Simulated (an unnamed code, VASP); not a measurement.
# SnSe2 in two plane-wave programs

One calculation is typed for both programs; each brings its own data sets and cutoff. How far apart do they land?

Main program and level: unnamed code; plane waves, with VASP 6.6.1 beside it; relaxation of cell and atoms at PBEsol and relaxation of cell and atoms at LDA.

## 1. Starting point

The structure is trigonal, space group P-3m1 (No. 164). Conventional cell: a = 3.811 Å, b = 3.811 Å, c = 6.141 Å, α = 90.00°, β = 90.00°, γ = 120.00°. Nearest to Sn lie 6 Se at 2.68 Å. Se has 3 Sn at 2.68 Å nearest. Farther neighbours and most contacts between anions are not listed.

## 2. VASP: relaxation of cell and atoms, PBEsol

The relaxed volume is the usual yardstick between codes: its relative difference is about their pressure difference at one cell divided by the bulk modulus.

Lines of VASP's logs that name or quote its potential files are left out.

The input, INCAR:

```
SYSTEM = SnSe2
PREC = Accurate
ENCUT = 450
EDIFF = 1E-06
NELM = 100
ISMEAR = 0
SIGMA = 0.03
LREAL = .FALSE.
ALGO = Normal
GGA = PS
NBANDS = 19
LORBIT = 11
LWAVE = .FALSE.
LCHARG = .FALSE.
KPAR = 2
IBRION = 2
NSW = 50
ISIF = 3
EDIFFG = -0.01
```

The input, POSCAR:

```
SnSe2
1.0
    3.8108000000      0.0000000000      0.0000000000
   -1.9054000000      3.3002496087      0.0000000000
    0.0000000000      0.0000000000      6.1410000000
Sn Se
1 2
Direct
    0.0000000000      0.0000000000      0.0000000000
    0.6666666667      0.3333333333      0.7508000000
    0.3333333333      0.6666666667      0.2492000000
```

The input, KPOINTS:

```
Automatic mesh
0
Gamma
6 6 4
0 0 0
```

The projector-augmented-wave data sets are Sn_d and Se (PBE family, release 64).

The run is started by

```bash
> mpirun -np 2 vasp_std
```

Numbers of over 12 decimals in the logs are rounded to 6 here.

The program printed:

```text
[banner, memory and clock lines left out]
running    2 mpi-ranks, on    1 nodes
 distrk:  each k-point on    1 cores,    2 groups
 distr:  one band on    1 cores,    1 groups

 POSCAR found type information on POSCAR SnSe
 POSCAR found :  2 types and       3 ions
|                                                                             |
|               ----> ADVICE to this user running VASP <----                  |
|                                                                             |
|     You enforced a specific xc type in the INCAR file but a different       |
|     [... a line on the potential file left out ...]
|     I HOPE YOU KNOW WHAT YOU ARE DOING!                                     |
|                                                                             |

 LDA part: xc-table for (Slater+PW92), standard interpolation
 POSCAR, INCAR and KPOINTS ok, starting setup
 FFT: planning ... GRIDC
 FFT: planning ... GRID_SOFT
 FFT: planning ... GRID
 WAVECAR not read
 entering main loop
       N       E                     dE             d eps       ncg     rms          rms(c)
DAV:   1     0.189799081638E+03    0.18980E+03   -0.11383E+04   920   0.141E+03
DAV:   2     0.812248335548E+01   -0.18168E+03   -0.17636E+03   950   0.359E+02
DAV:   3    -0.125225317945E+02   -0.20645E+02   -0.20250E+02  1111   0.112E+02
DAV:   4    -0.132062672231E+02   -0.68374E+00   -0.68263E+00  1113   0.213E+01
DAV:   5    -0.132217016090E+02   -0.15434E-01   -0.15433E-01  1273   0.333E+00    0.518E+00
DAV:   6    -0.129660878951E+02    0.25561E+00   -0.47440E-01  1357   0.812E+00    0.328E+00
DAV:   7    -0.129354417806E+02    0.30646E-01   -0.16094E-01  1156   0.292E+00    0.883E-01
DAV:   8    -0.129332878164E+02    0.21540E-02   -0.12395E-02  1181   0.118E+00    0.266E-01
DAV:   9    -0.129333476131E+02   -0.59797E-04   -0.12066E-03  1024   0.260E-01    0.770E-02
DAV:  10    -0.129333518759E+02   -0.42628E-05   -0.90883E-05  1189   0.646E-02    0.285E-02
DAV:  11    -0.129333662069E+02   -0.14331E-04   -0.21195E-05   993   0.272E-02    0.491E-03
DAV:  12    -0.129333666612E+02   -0.45426E-06   -0.11596E-06   848   0.880E-03
   1 F= -.12933367E+02 E0= -.12933367E+02  d E =-.129334E+02
[... from here on, the cycles between the ionic steps are left out ...]
   2 F= -.12944516E+02 E0= -.12944516E+02  d E =-.111494E-01
   3 F= -.12964263E+02 E0= -.12964263E+02  d E =-.308962E-01
   9 F= -.12967209E+02 E0= -.12967209E+02  d E =-.129128E-03
  10 F= -.12967460E+02 E0= -.12967460E+02  d E =-.380203E-03
  11 F= -.12967331E+02 E0= -.12967331E+02  d E =-.250562E-03
  12 F= -.12967511E+02 E0= -.12967511E+02  d E =-.430918E-03
  13 F= -.12967542E+02 E0= -.12967542E+02  d E =-.315164E-04
  14 F= -.12967635E+02 E0= -.12967635E+02  d E =-.123847E-03
  15 F= -.12967808E+02 E0= -.12967808E+02  d E =-.296677E-03
  16 F= -.12968107E+02 E0= -.12968107E+02  d E =-.595701E-03
  17 F= -.12968502E+02 E0= -.12968502E+02  d E =-.991447E-03
  18 F= -.12968350E+02 E0= -.12968350E+02  d E =-.839017E-03
 curvature:   4.37 expect dE= 0.813E-03 dE for cont linesearch  0.139E-03
 ZBRENT: bracketing found
 ZBRENT: interpolating
 opt :   1.8321  next Energy=   -12.968600 (dE=-0.109E-02)
 bond charge predicted
       N       E                     dE             d eps       ncg     rms          rms(c)
DAV:   1    -0.129809266923E+02   -0.12577E-01   -0.62729E-01  1055   0.798E+00    0.625E-01
DAV:   2    -0.129723136817E+02    0.86130E-02   -0.41112E-02  1192   0.236E+00    0.334E-01
DAV:   3    -0.129688495433E+02    0.34641E-02   -0.69501E-03  1173   0.112E+00    0.102E-01
DAV:   4    -0.129686378461E+02    0.21170E-03   -0.79937E-04  1320   0.252E-01    0.410E-02
DAV:   5    -0.129686075612E+02    0.30285E-04   -0.59686E-05  1348   0.724E-02    0.130E-02
DAV:   6    -0.129686059677E+02    0.15935E-05   -0.93175E-06  1029   0.294E-02    0.370E-03
DAV:   7    -0.129686061218E+02   -0.15407E-06   -0.59822E-07   555   0.603E-03
  19 F= -.12968606E+02 E0= -.12968606E+02  d E =-.109522E-02
 curvature:  -3.06 expect dE=-0.570E-04 dE for cont linesearch -0.156E-06
 trial: gam=-0.03006 g(F)=  0.665E-05 g(S)=  0.120E-04 ort =-0.235E-04 (trialstep = 0.389E+00)
 search vector abs. value=  0.298E-04
 reached required accuracy - stopping structural energy minimisation
```

OUTCAR, selected parts (step 2):

```text
ion  position               nearest neighbor table
   1  0.000  0.000  0.000-   2 2.68   3 2.68   3 2.68   2 2.68   2 2.68   3 2.68
   2  0.667  0.333  0.751-   1 2.68   1 2.68   1 2.68
   3  0.333  0.667  0.249-   1 2.68   1 2.68   1 2.68

  LATTYP: Found a hexagonal cell.
 ALAT       =     3.8108000000
 C/A-ratio  =     1.6114726567

 Subroutine GETGRP returns: Found 12 space group operations
 (whereof 12 operations were pure point group operations)

The static configuration has the point symmetry D_3d.

 Found     24 irreducible k-points:

   k-points           NKPTS =     24   k-points in BZ     NKDIM =     24   number of bands    NBANDS=     19

   dimension x,y,z NGX =    28 NGY =   28 NGZ =   42
   dimension x,y,z NGXF=    56 NGYF=   56 NGZF=   84

   ENCUT  =  450.0 eV  33.07 Ry    5.75 a.u.   6.59  6.59 10.62*2*pi/ulx,y,z

   NELECT =      26.0000    total number of electrons

 k-points in reciprocal lattice and weights: Automatic mesh
   0.00000000  0.00000000  0.00000000       0.007
   0.16666667  0.00000000  0.00000000       0.042
   0.33333333 -0.00000000  0.00000000       0.042
   0.50000000 -0.00000000  0.00000000       0.021
   0.16666667  0.16666667  0.00000000       0.042
   0.33333333  0.16666667  0.00000000       0.083
   0.33333333  0.33333333  0.00000000       0.014
   0.00000000  0.00000000  0.25000000       0.014
   0.16666667  0.00000000  0.25000000       0.042
[...]
0.33333333  0.16666667  0.50000000       0.083
   0.33333333  0.33333333  0.50000000       0.014

 average (electrostatic) potential at core
       1-102.5278       2 -53.3697       3 -53.3697

 E-fermi :   4.1813

 k-point     1 :       0.0000    0.0000    0.0000
  band No.  band energies     occupation
    ...
      9       3.4450      2.00000
     10       3.4450      2.00000
     11       3.6810      2.00000
     12       3.6810      2.00000
     13       3.9345      2.00000
     14       4.8721      0.00000
     15       6.9774      0.00000
     16       8.6013      0.00000
     17       8.6013      0.00000
     18      12.0306      0.00000
    ...

 k-point     2 :       0.1667    0.0000    0.0000
  band No.  band energies     occupation
    ...
      9       1.4079      2.00000
     10       2.4545      2.00000
     11       2.6290      2.00000
     12       3.9609      2.00000
     13       3.9653      2.00000
     14       6.1606      0.00000
     15       7.6155      0.00000
     16       8.6699      0.00000
     17       8.9933      0.00000
     18      11.0953      0.00000
    ...

 k-point     3 :       0.3333   -0.0000    0.0000
  band No.  band energies     occupation
    ...
      9      -0.0014      2.00000
     10       1.0919      2.00000
     11       1.8113      2.00000
     12       3.3433      2.00000
     13       3.8509      2.00000
     14       5.4624      0.00000
     15       7.7896      0.00000
     16       9.2223      0.00000
     17       9.5439      0.00000
     18      10.3416      0.00000
    ...

  Total        0.0121757      0.0121757     -0.0211739     -0.0000000      0.0000000     -0.0000000
  in kB        0.2510025      0.2510025     -0.4365028     -0.0000000      0.0000000     -0.0000000
  external PRESSURE =       0.0218340 kB  Pullay stress =       0.0000000 kB

  energy-cutoff  :      450.00
  volume of cell :       77.72
      direct lattice vectors                 reciprocal lattice vectors
     3.823349610  0.000000000 -0.000000000     0.261550761  0.151006402  0.000000000
    -1.911674805  3.311117890 -0.000000000    -0.000000000  0.302012805 -0.000000000
    -0.000000000  0.000000000  6.139119522     0.000000000  0.000000000  0.162889808

 POSITION                                       TOTAL-FORCE (eV/Angst)
 -----------------------------------------------------------------------------------
      0.00000      0.00000     -0.00000         0.000000      0.000000      0.000000
      1.91167      1.10371      4.55258        -0.000000      0.000000      0.008301
     -0.00000      2.20741      1.58654         0.000000     -0.000000     -0.008301
 -----------------------------------------------------------------------------------
    total drift:                                0.000000      0.000000     -0.000000

  FREE ENERGIE OF THE ION-ELECTRON SYSTEM (eV)
  ---------------------------------------------------
  free  energy   TOTEN  =       -12.9686061218 eV

  energy  without entropy=      -12.9686061218  energy(sigma->0) =      -12.96860612

 reached required accuracy - stopping structural energy minimisation

 total charge
# of ion       s       p       d       tot
------------------------------------------
    1        1.061   1.025  10.098  12.185
    2        1.487   2.291   0.028   3.806
    3        1.487   2.291   0.028   3.806
--------------------------------------------------
tot          4.036   5.607  10.153  19.796

[... 3 further parts left out ...]
```

CONTCAR:

```
SnSe2
   1.00000000000000
     3.8233496099307267    0.0000000000000002   -0.0000000000000001
    -1.9116748049653631    3.3111178897072038   -0.0000000000000001
    -0.0000000000000000    0.0000000000000000    6.1391195223810913
  Sn              Se
     1     2
Direct
     0.0000000000000000    0.0000000000000000    0.0000000000000000
     0.6666666667000030    0.3333333332999970    0.7415690533965382
     0.3333333332999970    0.6666666667000030    0.2584309466034619
```

The gap is read on the k-mesh alone, so it is an upper bound where the band edges lie off the mesh. The PAW data sets were made with PBE, which is usual practice but a small mismatch for other functionals. The run keeps the 12 symmetry operations of its start, so it cannot find a distortion of lower symmetry.

## 3. The unnamed code: relaxation of cell and atoms, PBEsol

The unnamed code runs on its default PAW (the set named soft_2) files.

The same cell, functional, mesh and smearing now go to the unnamed code, which takes its cutoff from its data sets.

The input, input.yaml:

```yaml
crystal:
  lattice:
    - [3.8108, 0.0, 0.0]
    - [-1.9054, 3.3002496087, 0.0]
    - [0.0, 0.0, 6.141]
  atoms:
    - { symbol: Sn, position: [0.0, 0.0, 0.0] }
    - { symbol: Se, position: [0.6666666667, 0.3333333333, 0.7508] }
    - { symbol: Se, position: [0.3333333333, 0.6666666667, 0.2492] }
hamiltonian:
  xc: pbesol
  pseudopotentials: { kind: paw }
kpoints:
  mp_grid: { grid: [6, 6, 4] }
scf:
  occupations: { method: gaussian, width: 0.03 }
relax:
  f_tol: 0.01
  max_steps: 60
  cell: { stress_tol: 0.05 }
output:
  forces: true
  stress: true
  write_density: true
  write_potential: true
  elf: true
  volumetric_format: npy
```

The run is started by

```bash
> dft run input.yaml --threads 4 --pin off --max-ram 9216MiB --backend cpu --events-out ev --progress --plain --runs-dir out
```

The program printed:

```text
Engine: dft, aarch64-unknown-linux-gnu
Pseudopotentials: kind: paw
Pseudopotential: Sn, paw, valence charge 14, recommended cutoff 420 eV (normal), Sn.paw
Pseudopotential: Se, paw, valence charge 16, recommended cutoff 420 eV (normal), Se.paw
Functional definition: PBEsol
  exchange = pbesol_x
  correlation = pbesol_c
Crystal: 3 atoms, lattice volume = 77.233 Å³
Basis set: ecut = 420 eV, 1509 PW (Γ), exchange–correlation on 54×54×90 points (8 copies of the dense FFT grid, shifted against one another)
Bands: 28, of which v1, the nominal top of the filled ones, is band 23 counted from 1 (22 counted from 0)
Symmetry: 12 space group operations
Space group: P-3m1 (ITA 164), of the structure as read, at distance tolerance 4.3e-5 Å
k-points: 24 of 144
Non-local potential: Sn, projectors of the file, l = 0: 2, l = 1: 2, l = 2: 2, l = 3: 2
Non-local potential: Se, projectors of the file, l = 0: 2, l = 1: 2, l = 2: 3, l = 3: 1
PAW form: soft (Blöchl's): semilocal exchange-correlation on the pseudo side does not see the compensation charge
PAW frozen core: Sn, regenerated for the run's functional, and the local potential with it (the file was generated under x = pbe(κ = 0.804, μ = 0.219515), c = pbe(β = 0.066725))
PAW frozen core: Se, regenerated for the run's functional, and the local potential with it (the file was generated under x = pbe(κ = 0.804, μ = 0.219515), c = pbe(β = 0.066725))
PAW one-centre angular grid: Sn, 590 points (default); XC on 64 Gauss nodes
PAW one-centre angular grid: Se, 590 points (default); XC on 64 Gauss nodes
Initial density: superposition of atomic densities (neutral atoms: chi_scale 0, normalization atom), corrected by the library's trained network
Initial wavefunctions: pseudopotential atomic-orbital guess
Functional: x = pbesol(κ = 0.804, μ = 0.123457), c = pbesol(β = 0.046)
SCF iter   1: F=—  HF=-16799.178766 eV  |F-HF|=—  |Δ(HF+E_count)|=         —  Δρ=2.12e-3  dr2=3.15e-3  ethr=1.77e-3  ⟨swp⟩=6.6  Hψ=3009  notcnv=0
preconditioner: auto → Resta (q_TF=auto, 2.503 Å⁻¹)  ε∞=2.8  [insulator: Δε(μ)=0.753 eV  Ē_g=16.123 eV  σ=0.030 eV  W_gap=1.00  n_scr=22 (ndim 8)  ℏωp=21.5 eV  f_vac=0.080  D(μ)=0.00/eV (n_scr^D=0)  ε∞_Penn≈2.8]
SCF iter   2: F=—  HF=-16799.175736 eV  |F-HF|=—  |Δ(HF+E_count)|=   3.03e-3  Δρ=1.06e-3  dr2=7.51e-4  ethr=6.84e-6  ⟨swp⟩=3.0  Hψ=1536  notcnv=0  defer=24
SCF iter   3: F=—  HF=-16799.175707 eV  |F-HF|=—  |Δ(HF+E_count)|=   2.96e-5  Δρ=3.14e-4  dr2=5.76e-5  ethr=1.63e-6  ⟨swp⟩=2.0  Hψ=960  notcnv=0  defer=24
SCF iter   4: F=—  HF=-16799.175725 eV  |F-HF|=—  |Δ(HF+E_count)|=   1.83e-5  Δρ=1.17e-4  dr2=1.04e-5  ethr=1.25e-7  ⟨swp⟩=2.0  Hψ=939  notcnv=0  defer=24
SCF iter   5: F=—  HF=-16799.175733 eV  |F-HF|=—  |Δ(HF+E_count)|=   7.79e-6  Δρ=2.28e-5  dr2=7.26e-7  ethr=2.26e-8  ⟨swp⟩=2.0  Hψ=810  notcnv=0  defer=24
SCF iter   6: F=-16799.175734 eV  HF=-16799.175733 eV  |F-HF|=1.08e-7  |Δ(HF+E_count)|=   4.87e-7  Δρ=8.68e-6  dr2=9.28e-8  ethr=2.17e-10  ⟨swp⟩=9.2  Hψ=4500  notcnv=0
SCF 1 converged in 6 iterations: F = -16799.175734 eV  dr2 = 9.28e-8
  Residual-converged pass: ⟨swp⟩=1.0  Hψ=769  notcnv=0  max |occ|·‖R‖ = 7.0e-9 eV (tolerance 1.0e-8 eV)  dr2=9.28e-8  dr2_onsite=9.55e-9  max |Δocc| = 9.7e-80
  greatest PAW one-centre occupation: 1.000 electrons in one spin orbital (limit 2), on the Se atom at site 2 (counted from 0), in its partial waves of l = 2
relax step   1: F+E_penalty+E_count = -16799.17573356 eV  Δ(F+E_penalty+E_count) = +0.000e0 eV  max|allowed force component| = 5.673e-1 eV/Å  Δτ_max = 0.0000 Å  P = +2.442 GPa  Ω = 77.233 Å³  (6 SCF iters, dr2 threshold 1.00e-7 eV, accepted)
[...]
relax step   2: F+E_penalty+E_count = -16799.03557573 eV  Δ(F+E_penalty+E_count) = +1.402e-1 eV  max|allowed force component| = 1.114e0 eV/Å  Δτ_max = 0.1930 Å  P = -2.904 GPa  Ω = 76.184 Å³  energy of the carried Pulay correction = +2.706e-4 eV  (6 SCF iters, dr2 threshold 3.00e-7 eV, rejected (line search))
[...]
relax step   3: F+E_penalty+E_count = -16799.20746030 eV  Δ(F+E_penalty+E_count) = -3.173e-2 eV  max|allowed force component| = 7.100e-2 eV/Å  Δτ_max = 0.0629 Å  P = -0.309 GPa  Ω = 77.694 Å³  energy of the carried Pulay correction = -1.177e-4 eV  (10 SCF iters, accepted)
[...]
relax step   4: F+E_penalty+E_count = -16799.20801720 eV  Δ(F+E_penalty+E_count) = -5.569e-4 eV  max|allowed force component| = 1.177e-2 eV/Å  Δτ_max = 0.0096 Å  P = -0.064 GPa  Ω = 77.790 Å³  energy of the carried Pulay correction = -1.423e-4 eV  (4 SCF iters, dr2 threshold 3.00e-7 eV, accepted)
[...]
relax step   5: F+E_penalty+E_count = -16799.20805394 eV  Δ(F+E_penalty+E_count) = -3.674e-5 eV  max|allowed force component| = 2.857e-4 eV/Å  Δτ_max = 0.0001 Å  P = +0.004 GPa  Ω = 77.705 Å³  energy of the carried Pulay correction = -1.207e-4 eV  (4 SCF iters, dr2 threshold 1.59e-8 eV, accepted)
[...]
relax step   6: F+E_penalty+E_count = -16799.20817512 eV  Δ(F+E_penalty+E_count) = -1.212e-4 eV  max|allowed force component| = 2.297e-4 eV/Å  Δτ_max = 0.0000 Å  P = +0.001 GPa  Ω = 77.705 Å³  stress off target by 1.23e-2 GPa  SCF on the basis re-selected at this cell (its energy is not comparable with the rows above)  (7 SCF iters)
basis re-selected at this cell: Δ(F+E_penalty+E_count) = -1.212e-4 eV, ΔP = -0.003 GPa vs the last step (what re-selecting the basis moved, of the pressure what is left beyond the Pulay correction that the steps carried, after the strain that the cell walked since its last selection, with what the two solves' SCF thresholds leave and, on support functions, any second-order correction that the steps lacked; it is no m [...]
SCF converged after 7 iterations
Free energy (F): -16799.208175 eV
Harris-Foulkes:  -16799.208175 eV  (|F-HF|=7.28e-12)
Internal energy: -16799.208175 eV  (E = F + TS)
E sigma→0 (E₀):  -16799.208175 eV
Fermi energy:    8.228896 eV
--- Per-component energies (eV) ---
  E_band       = -866.741498
  E_kinetic    = 424.865425
  E_local      = -6000.834859  (includes V_loc(G=0)·N_el)
  E_nonlocal   = -1214.429169
  E_hartree    = 3070.865014
  E_xc         = -584.539739
  E_vxc        = -291.702625  (∫ρ·V_xc dr)
  E_paw        = -7805.413238  (= ΣΔE_a)
  E_vpaw       = 73.630838  (= ΣTr[D̂ρ^β])
  E_aug_tail   = -0.001221  (compensation charges beyond the density's cutoff)
  E_ewald      = -4692.022129
  E_core_change = 2.301741  (= ΣΔE_core)
  E_smearing   = -0.000000  (= −TS)
  E_closure    = 0.000000  (closes the sum)
  Σ components = -16799.208175   (vs F -16799.208175, Δ=0.00e0)
--- Forces (eV/Å), atoms counted from 1 ---
  atom   1  Sn    -0.00000000     0.00000000     0.00000000
  atom   2  Se    -0.00000000     0.00000000    -0.00022973
  atom   3  Se     0.00000000    -0.00000000     0.00022973
  max |Σ_I F_I| component: 5.26e-30 eV/Å
--- Stress (GPa, compression-positive) ---
       -0.004828       0.000000       0.000000
        0.000000      -0.004828       0.000000
        0.000000       0.000000       0.012333
  P = ⅓ Tr σ = 0.0009 GPa (0.009 kbar)
--- Band table (eV; the first three rows and the last of 24) ---
  k-point 0: bands = [... 19 lower, 7.3528, 7.5914, 7.5914, 7.8425, 8.7968, 10.8921, 12.5210, 12.5210, ... 1 higher]
  k-point 1: bands = [... 19 lower, 7.2780, 7.2780, 7.7027, 7.7027, 9.7692, 10.8791, 12.3629, 12.3629, ... 1 higher]
  k-point 2: bands = [... 19 lower, 7.2308, 7.2308, 7.7877, 7.7877, 10.3779, 10.7806, 12.2140, 12.2140, ... 1 higher]
  k-point 23: bands = [... 19 lower, 3.7548, 4.2216, 7.5513, 7.5513, 10.2229, 12.2666, 12.2666, 13.7947, ... 1 higher]
--- Relaxed structure (5 steps of the walk, 4 accepted, 1 SCFs on fresh bases) ---
  F+E_penalty+E_count = -16799.20817512 eV   max|allowed force component| = 2.297e-4 eV/Å   (the final SCF, on the basis selected at the relaxed cell)
  cell:  # Å, volume = 77.7055 Å³
    - [3.822752, 0.0, 0.0]
    - [-1.911376, 3.310600, 0]
    - [0.0, 0, 6.140007]
  atoms:
    - { symbol: Sn, position: [0, 0, 0] }
    - { symbol: Se, position: [0.666667, 0.333333, 0.742089] }
    - { symbol: Se, position: [0.333333, 0.666667, 0.257911] }
```

Run time: 4.2 s. Hardware: 4 threads of Arm Neoverse V2, shared host; peak memory 0.42 GiB.

## 4. Differences

Known differences besides the PAW data sets themselves: both relaxations stop at a tolerance, which leaves soft axes loose, and VASP keeps its plane-wave basis; the data sets hold 46 valence electrons in the unnamed code (default PAW (the set named soft_2) files) and 26 in VASP; the cutoff is 420 eV in the unnamed code and 450 eV in VASP; the unnamed code makes its cores anew for this functional, VASP keeps those of its PBE data sets; VASP leaves aspherical gradient terms in its spheres out (LASPH is not set), the unnamed code keeps them; the unnamed code adds a Pulay correction to the stress that steers its cell, VASP none. Total energies have different zeros and are not compared.

Both answers:

```csv
quantity,unnamed code,VASP,difference
volume (Å³),77.71,77.72,-0.02 %
"edge a after relaxation, in the typed setting (Å)",3.823,3.823,-0.01 %
"edge c after relaxation, in the typed setting (Å)",6.140,6.139,+0.01 %
```

The walks stopped with 0.00 GPa left in the unnamed code and 0.00 GPa in VASP; each walk ends within a tolerance, so the volume difference is uncertain by about these residues over the bulk modulus, most in soft cells.

(Continued in part 2 of 2.)

[Lines on the potential files, build, host, timing and source positions are cut from VASP's logs without a mark.]

[Logs are printed without paths, hosts, clocks, repeated set-up lines and the standing remarks that a program may print on its own settings, such as how far it seeks lower states.]

[Hosts, paths, dates, database ids (printed as entryN), source tags and the programs' standing remarks are cut or masked in the printed files.]
